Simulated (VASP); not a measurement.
# CdAg (P4/mmm) in VASP: further runs

Runs on CdAg. Level: PBEsol. Tasks: single point.

All numbers are computed with VASP 6.6.1; they aren't measurements. Logs are shortened: lines on timing, memory, paths and dates and some standing lists are left out, and cuts for length are marked.

## (1) The cell of the first run

The structure is tetragonal, space group P4/mmm (No. 123). The conventional cell has a = 3.330 Å, b = 3.330 Å, c = 3.388 Å, α = 90.00°, β = 90.00°, γ = 90.00°. Within 3.8 Å of Cd (site symmetry 4/mmm) lie 8 Ag at 2.90 Å and 6 Cd at 3.33 to 3.39 Å. Within 3.8 Å of Ag (site symmetry 4/mmm) lie 8 Cd at 2.90 Å and 6 Ag at 3.33 to 3.39 Å.

## (2) Single point, PBEsol (strain +0.0175 x Voigt [0, 0, 1, 0, 0, 0])

File INCAR:

```
PREC = Accurate ; ENCUT = 520
EDIFF = 1E-6 ; ISMEAR = 0
SIGMA = 0.15 ; LREAL = False
LASPH = True ; NELM = 80
ALGO = Fast ; ISIF = 2
LWAVE = False ; LCHARG = True
GGA = PS ; LELF = True
LVHAR = True ; NBANDS = 18
```

File KPOINTS:

```
regular mesh
0
Gamma
  14 14 14
```

File POSCAR:

```
CdAg
1.0
    3.3300000000      0.0000000000      0.0000000000
    0.0000000000      3.3300000000      0.0000000000
    0.0000000000      0.0000000000      3.3882750000
Cd Ag
1 1
Direct
    0.5000000000      0.5000000000      0.5000000000
    0.0000000000      0.0000000000      0.0000000000
```

Potentials or basis: VASP PAW PBE potentials, release 64 (Cd, Ag).

Run with:

```console
$ cat potpaw_PBE.64/Cd/POTCAR potpaw_PBE.64/Ag/POTCAR > POTCAR
$ mpirun -np 1 vasp_std > vasp.out
```

OUTCAR:

```text
PREC = Accurate
   ENCUT = 520
   EDIFF = 1E-6
   ISMEAR = 0
   LREAL = False
   LASPH = True
   NELM = 80
   ISIF = 2
   GGA = PS

 ion  position               nearest neighbor table
   1  0.500  0.500  0.500-   2 2.90   2 2.90   2 2.90   2 2.90   2 2.90   2 2.90   2 2.90   2 2.90

   2  0.000  0.000  0.000-   1 2.90   1 2.90   1 2.90   1 2.90   1 2.90   1 2.90   1 2.90   1 2.90

  LATTYP: Found a simple tetragonal cell.
 ALAT       =     3.3300000000
 C/A-ratio  =     1.0175000000

  Lattice vectors:

 A1 = (   3.3300000000,   0.0000000000,   0.0000000000)
 A2 = (   0.0000000000,   3.3300000000,   0.0000000000)
 A3 = (   0.0000000000,   0.0000000000,   3.3882750000)

Analysis of symmetry for initial positions (statically):
=====================================================================
 Subroutine PRICEL returns:
 Original cell was already a primitive cell.

 Routine SETGRP: Setting up the symmetry group for a
 simple tetragonal supercell.

 Subroutine GETGRP returns: Found 16 space group operations
 (whereof 16 operations were pure point group operations)
 out of a pool of 16 trial point group operations.

The static configuration has the point symmetry D_4h.

Analysis of symmetry for dynamics (positions and initial velocities):
=====================================================================
 Subroutine PRICEL returns:
 Original cell was already a primitive cell.

 Routine SETGRP: Setting up the symmetry group for a
 simple tetragonal supercell.

 Subroutine GETGRP returns: Found 16 space group operations
 (whereof 16 operations were pure point group operations)
 out of a pool of 16 trial point group operations.

The dynamic configuration has the point symmetry D_4h.

 Subroutine INISYM returns: Found 16 space group operations
 (whereof 16 operations are pure point group operations),
 and found     1 'primitive' translations

----------------------------------------------------------------------------------------

                                     Primitive cell

  volume of cell :      37.5722

  direct lattice vectors                    reciprocal lattice vectors
     3.330000000  0.000000000  0.000000000     0.300300300  0.000000000  0.000000000
     0.000000000  3.330000000  0.000000000     0.000000000  0.300300300  0.000000000
     0.000000000  0.000000000  3.388275000     0.000000000  0.000000000  0.295135430

  length of vectors
     3.330000000  3.330000000  3.388275000     0.300300300  0.300300300  0.295135430

  position of ions in fractional coordinates (direct lattice)
     0.500000000  0.500000000  0.500000000
     0.000000000  0.000000000  0.000000000

  ion indices of the primitive-cell ions
   primitive index   ion index
                 1           1
                 2           2

----------------------------------------------------------------------------------------

 KPOINTS: regular mesh

Automatic generation of k-mesh.
 Grid dimensions read from file:
 generate k-points for:   14   14   14

 Generating k-lattice:

  Cartesian coordinates                     Fractional coordinates (reciprocal lattice)
     0.021450021  0.000000000  0.000000000     0.071428571  0.000000000  0.000000000
     0.000000000  0.021450021  0.000000000     0.000000000  0.071428571  0.000000000
     0.000000000  0.000000000  0.021081102     0.000000000  0.000000000  0.071428571

  Length of vectors
     0.021450021  0.021450021  0.021081102

  Shift w.r.t. Gamma in fractional coordinates (k-lattice)
     0.000000000  0.000000000  0.000000000

 Subroutine IBZKPT returns following result:
 ===========================================

 Found    288 irreducible k-points:

 Following reciprocal coordinates:
            Coordinates               Weight
  0.000000  0.000000  0.000000      1.000000
  0.071429  0.000000  0.000000      4.000000
  0.142857  0.000000  0.000000      4.000000
  0.214286  0.000000  0.000000      4.000000
  0.285714  0.000000  0.000000      4.000000
  0.357143  0.000000  0.000000      4.000000
[... 16 lines left out ...]
  0.285714  0.214286  0.000000      8.000000
  0.357143  0.214286  0.000000      8.000000
 [... further k-points ...]
   k-points           NKPTS =    288   k-points in BZ     NKDIM =    288   number of bands    NBANDS=     18
   number of dos      NEDOS =    301   number of ions     NIONS =      2
   total plane-waves  NPLWV =  21952
   dimension x,y,z NGX =    28 NGY =   28 NGZ =   28
   dimension x,y,z NGXF=    56 NGYF=   56 NGZF=   56
   ions per type =               1   1
   NGX,Y,Z   is equivalent  to a cutoff of  13.98, 13.98, 13.74 a.u.
   NGXF,Y,Z  is equivalent  to a cutoff of  27.96, 27.96, 27.48 a.u.
 SYSTEM =  unknown system
   PREC   = accura    normal or accurate (medium, high low for compatibility)
   ISTART =      0    job   : 0-new  1-cont  2-samecut
   ICHARG =      2    charge: 1-file 2-atom 10-const
   ISPIN  =      1    spin polarized calculation?
   LNONCOLLINEAR =      F non collinear calculations
   LSORBIT =      F    spin-orbit coupling
   LASPH  =      T    aspherical Exc in radial PAW
   ENCUT  =  520.0 eV  38.22 Ry    6.18 a.u.   6.19  6.19  6.30*2*pi/ulx,y,z
   NELM   =     80;   NELMIN=  2; NELMDL= -5     # of ELM steps
   EDIFF  = 0.1E-05   stopping-criterion for ELM
   LREAL  =      F    real-space projection
   EDIFFG = 0.1E-04   stopping-criterion for IOM
   NSW    =      0    number of steps for IOM
   IBRION =     -1    ionic relax: 0-MD 1-quasi-New 2-CG
   NFREE  =      0    steps in history (QN), initial steepest desc. (CG)
   ISIF   =      2    stress and relaxation
   ISYM   =      2    0-nonsym 1-usesym 2-fastsym
   POTIM  = 0.5000    time-step for ionic-motion
   TEBEG  =    0.0;   TEEND  =   0.0 temperature during run
   PSTRESS=    0.0 pullay stress
   NELECT =      23.0000    total number of electrons
   NUPDOWN=      -1.0000    fix difference up-down
   EMIN   =  10.00;   EMAX   =-10.00  energy-range for DOS
   EFERMI =   0.00;   METHOD = LEGACY
   ISMEAR =     0;   SIGMA  =   0.15  broadening in eV -4-tet -1-fermi 0-gaus
   EFERMI_NEDOS =   21; number of points for ismear=-14 and -15
   IALGO  =     68    algorithm
   IMIX   =      4    mixing-type and parameters
     AMIX     =   0.40;   BMIX     =  1.00
     AMIX_MAG =   1.60;   BMIX_MAG =  1.00
  volume/ion in A,a.u.               =      18.79       126.78
  Fermi-wavevector in a.u.,A,eV,Ry     =   1.390044  2.626801 26.289463  1.932221
  Thomas-Fermi vector in A             =   2.514016
   LORBIT       =      0    0 simple, 1 ext, 2 COOP (PROOUT), +10 PAW based schemes
   GGA     = PS    functional components
   LHFCALC =     F    Hartree Fock is set to
   AEXX    =    0.0000 exact exchange contribution
   IVDW    =     0    specifies the selected vdW correction
   LEPSILON=     F    determine dielectric tensor
   LRPA    =     F    only Hartree local field effects (RPA)
 non-spin polarized calculation
 RMM-DIIS sequential band-by-band and
 Gauss-broadening in eV      SIGMA  =   0.15
  energy-cutoff  :      520.00
  volume of cell :       37.57
 maximum number of plane-waves:      1028
 NGX is ok and might be reduce to    28
   NGX = 13   NGY = 13   NGZ = 13

 number of electron      22.9999996 magnetization

 Free energy of the ion-electron system (eV)
  ---------------------------------------------------
  ext. energy  EPLUGINS =         0.00000000
  ---------------------------------------------------
  free energy    TOTEN  =        -4.64592068 eV

  energy without entropy =       -4.64067415  energy(sigma->0) =       -4.64329741

 E-fermi :   5.4900     XC(G=0): -11.9261

 val. band max:        5.4828059424   @ k =   0.0714   0.0714   0.2857
 cond. band min:       5.5095699145   @ k =   0.5000   0.2143   0.5000
 fundamental gap:      0.0267639720
 Fermi energy:         5.4900056761

 k-point     1 :       0.0000    0.0000    0.0000
  band No.  band energies     occupation
      1      -3.8437      2.00000
      2      -3.8270      2.00000
      3      -3.2242      2.00000
      4      -3.1622      2.00000
      5      -3.1622      2.00000
      6      -3.1345      2.00000
[... 10 lines left out ...]
     17      16.3004      0.00000
     18      22.1337      0.00000

 k-point     2 :       0.0714    0.0000    0.0000
  band No.  band energies     occupation
      1      -3.8254      2.00000
      2      -3.8078      2.00000
      3      -3.1692      2.00000
      4      -3.1562      2.00000
      5      -3.1454      2.00000
      6      -3.1416      2.00000
[... 10 lines left out ...]
     17      16.8019      0.00000
     18      22.0408      0.00000

 k-point     3 :       0.1429    0.0000    0.0000
  band No.  band energies     occupation
      1      -3.7927      2.00000
      2      -3.7381      2.00000
      3      -3.1887      2.00000
      4      -3.1614      2.00000
      5      -3.1395      2.00000
      6      -2.9071      2.00000
[... 10 lines left out ...]
     17      18.3503      0.00000
     18      21.2424      0.00000

 k-point     4 :       0.2143    0.0000    0.0000
  band No.  band energies     occupation
      1      -3.7486      2.00000
      2      -3.6385      2.00000
      3      -3.2168      2.00000
      4      -3.1897      2.00000
      5      -3.1149      2.00000
      6      -2.5110      2.00000
[... 375 lines left out ...]
      4      -3.2831      2.00000
      5      -3.1500      2.00000
      6      -1.7662      2.00000
[... 10 lines left out ...]
     17      19.9242      0.00000
     18      20.3410      0.00000

 k-point    23 :       0.2857    0.2143    0.0000
  band No.  band energies     occupation
      1      -3.6070      2.00000
      2      -3.4513      2.00000
      3      -3.3500      2.00000
      4      -3.3172      2.00000
      5      -3.1748      2.00000
      6      -1.2710      2.00000
[... 10 lines left out ...]
     17      19.1947      0.00000
     18      19.9655      0.00000

 k-point    24 :       0.3571    0.2143    0.0000
  band No.  band energies     occupation
      1      -3.5783      2.00000
      2      -3.5093      2.00000
      3      -3.3461      2.00000
      4      -3.2488      2.00000
      5      -3.1994      2.00000
      6      -0.7391      2.00000
[... 10 lines left out ...]
     17      18.4103      0.00000
     18      18.6464      0.00000

 [... further k-points ...]

------------------------ aborting loop because EDIFF is reached ----------------------------------------

  FORCE on cell =-STRESS in cart. coord.  units (eV):
  Direction    XX          YY          ZZ          XY          YZ          ZX
  --------------------------------------------------------------------------------------
  -------------------------------------------------------------------------------------
  Total       -0.6865758     -0.6865758     -0.6704262      0.0000000     -0.0000000      0.0000000
  in kB      -29.2773634    -29.2773634    -28.5887032      0.0000000     -0.0000000      0.0000000
  external PRESSURE =     -29.0478100 kB  Pullay stress =       0.0000000 kB

 VOLUME and BASIS-vectors are now :
 -----------------------------------------------------------------------------
  energy-cutoff  :      520.00
  volume of cell :       37.57
      direct lattice vectors                 reciprocal lattice vectors
     3.330000000  0.000000000  0.000000000     0.300300300  0.000000000  0.000000000
     0.000000000  3.330000000  0.000000000     0.000000000  0.300300300  0.000000000
     0.000000000  0.000000000  3.388275000     0.000000000  0.000000000  0.295135430

 POSITION                                       TOTAL-FORCE (eV/Angst)
 -----------------------------------------------------------------------------------
      1.66500      1.66500      1.69414         0.000000      0.000000      0.000000
      0.00000      0.00000      0.00000         0.000000      0.000000      0.000000
 -----------------------------------------------------------------------------------
    total drift:                                0.000000      0.000000      0.000000

  FREE ENERGIE OF THE ION-ELECTRON SYSTEM (eV)
  ---------------------------------------------------
  free  energy   TOTEN  =        -4.6459206781 eV

  energy  without entropy=       -4.6406741487  energy(sigma->0) =       -4.64329741
```

It took 4.1 min on 1 thread of Intel Xeon 8259CL, shared host; peak memory 0.32 GiB.

Results:

| Item | Value |
| --- | --- |
| Free energy | -4.6459 eV |
| Pressure | -2.9 GPa |
| Band gap on the k mesh | zero (an odd number of electrons rules out a gap without spin polarisation) |

Caveat: the cell differs from its parent crystal (strain +0.0175 x Voigt [0, 0, 1, 0, 0, 0]); the PAW data sets were made with another functional, which shifts forces and pressure a little.

## (3) Single point, PBEsol (strain +0.0200 x Voigt [0, 0, 1, 0, 0, 0])

File INCAR:

```
ALGO = Fast
EDIFF = 1E-7
ENCUT = 520
GGA = PS
ISIF = 2
ISMEAR = 0
LASPH = T
LCHARG = F
LREAL = F
LWAVE = F
NBANDS = 18
NELM = 80
PREC = Accurate
SIGMA = 0.15
```

File KPOINTS:

```
k-points
0
Gamma
  14 14 14
```

Changes to POSCAR since step 2:

```diff
@@ -4,3 +4,3 @@
     0.0000000000      3.3300000000      0.0000000000
-    0.0000000000      0.0000000000      3.3882750000
+    0.0000000000      0.0000000000      3.3966000000
 Cd Ag
```

Potentials or basis: VASP PAW PBE potentials, release 64 (Cd, Ag).

Run with:

```console
$ cat potpaw_PBE.64/Cd/POTCAR potpaw_PBE.64/Ag/POTCAR > POTCAR
$ mpirun -np 1 vasp_std > vasp.out
```

Wall time 4.5 min (1 thread of Intel Xeon 8259CL, shared host); peak memory 0.32 GiB.

It converged, with:

- Free energy: -4.6443 eV
- Pressure: -3.1 GPa
- Band gap on the k mesh: zero (an odd number of electrons rules out a gap without spin polarisation)

Stress tensor (GPa, compression positive):
```
-3.14  0.00  0.00
 0.00 -3.14  0.00
 0.00  0.00 -3.06
```

Levels at points of the mesh, in eV from the Fermi level:
| k point | band 8 | band 9 | band 10 | band 11 | band 12 | band 13 | band 14 | band 15 | band 16 | band 17 |
| --- | --- | --- | --- | --- | --- | --- | --- | --- | --- | --- |
| (0.00, 0.00, 0.00) | -5.11 | -4.28 | -4.28 | -4.26 | 4.60 | 5.14 | 5.14 | 9.25 | 10.57 | 10.81 |
| (0.50, 0.00, 0.00) | -4.95 | -4.89 | -4.61 | -4.44 | -2.80 | 9.88 | 10.25 | 10.37 | 10.78 | 10.93 |
| (0.50, 0.50, 0.00) | -4.38 | -4.38 | -3.99 | -1.35 | -1.35 | 1.41 | 1.90 | 10.82 | 11.52 | 11.52 |
| (0.00, 0.00, 0.50) | -4.88 | -4.88 | -4.80 | -4.41 | -2.98 | 10.20 | 10.20 | 10.62 | 10.62 | 11.36 |
| (0.50, 0.00, 0.50) | -4.37 | -4.35 | -4.04 | -1.47 | -1.43 | 1.24 | 1.71 | 11.23 | 11.86 | 11.88 |
| (0.50, 0.50, 0.50) | -5.68 | -4.03 | -3.97 | 2.26 | 4.06 | 4.06 | 4.14 | 4.16 | 4.16 | 4.29 |

Caveat: the cell differs from its parent crystal (strain +0.0200 x Voigt [0, 0, 1, 0, 0, 0]); the cell stands under tension; the PAW data sets were made with another functional, which shifts forces and pressure a little.

The gap in the log of VASP goes by the Fermi energy; the results here count the filled bands.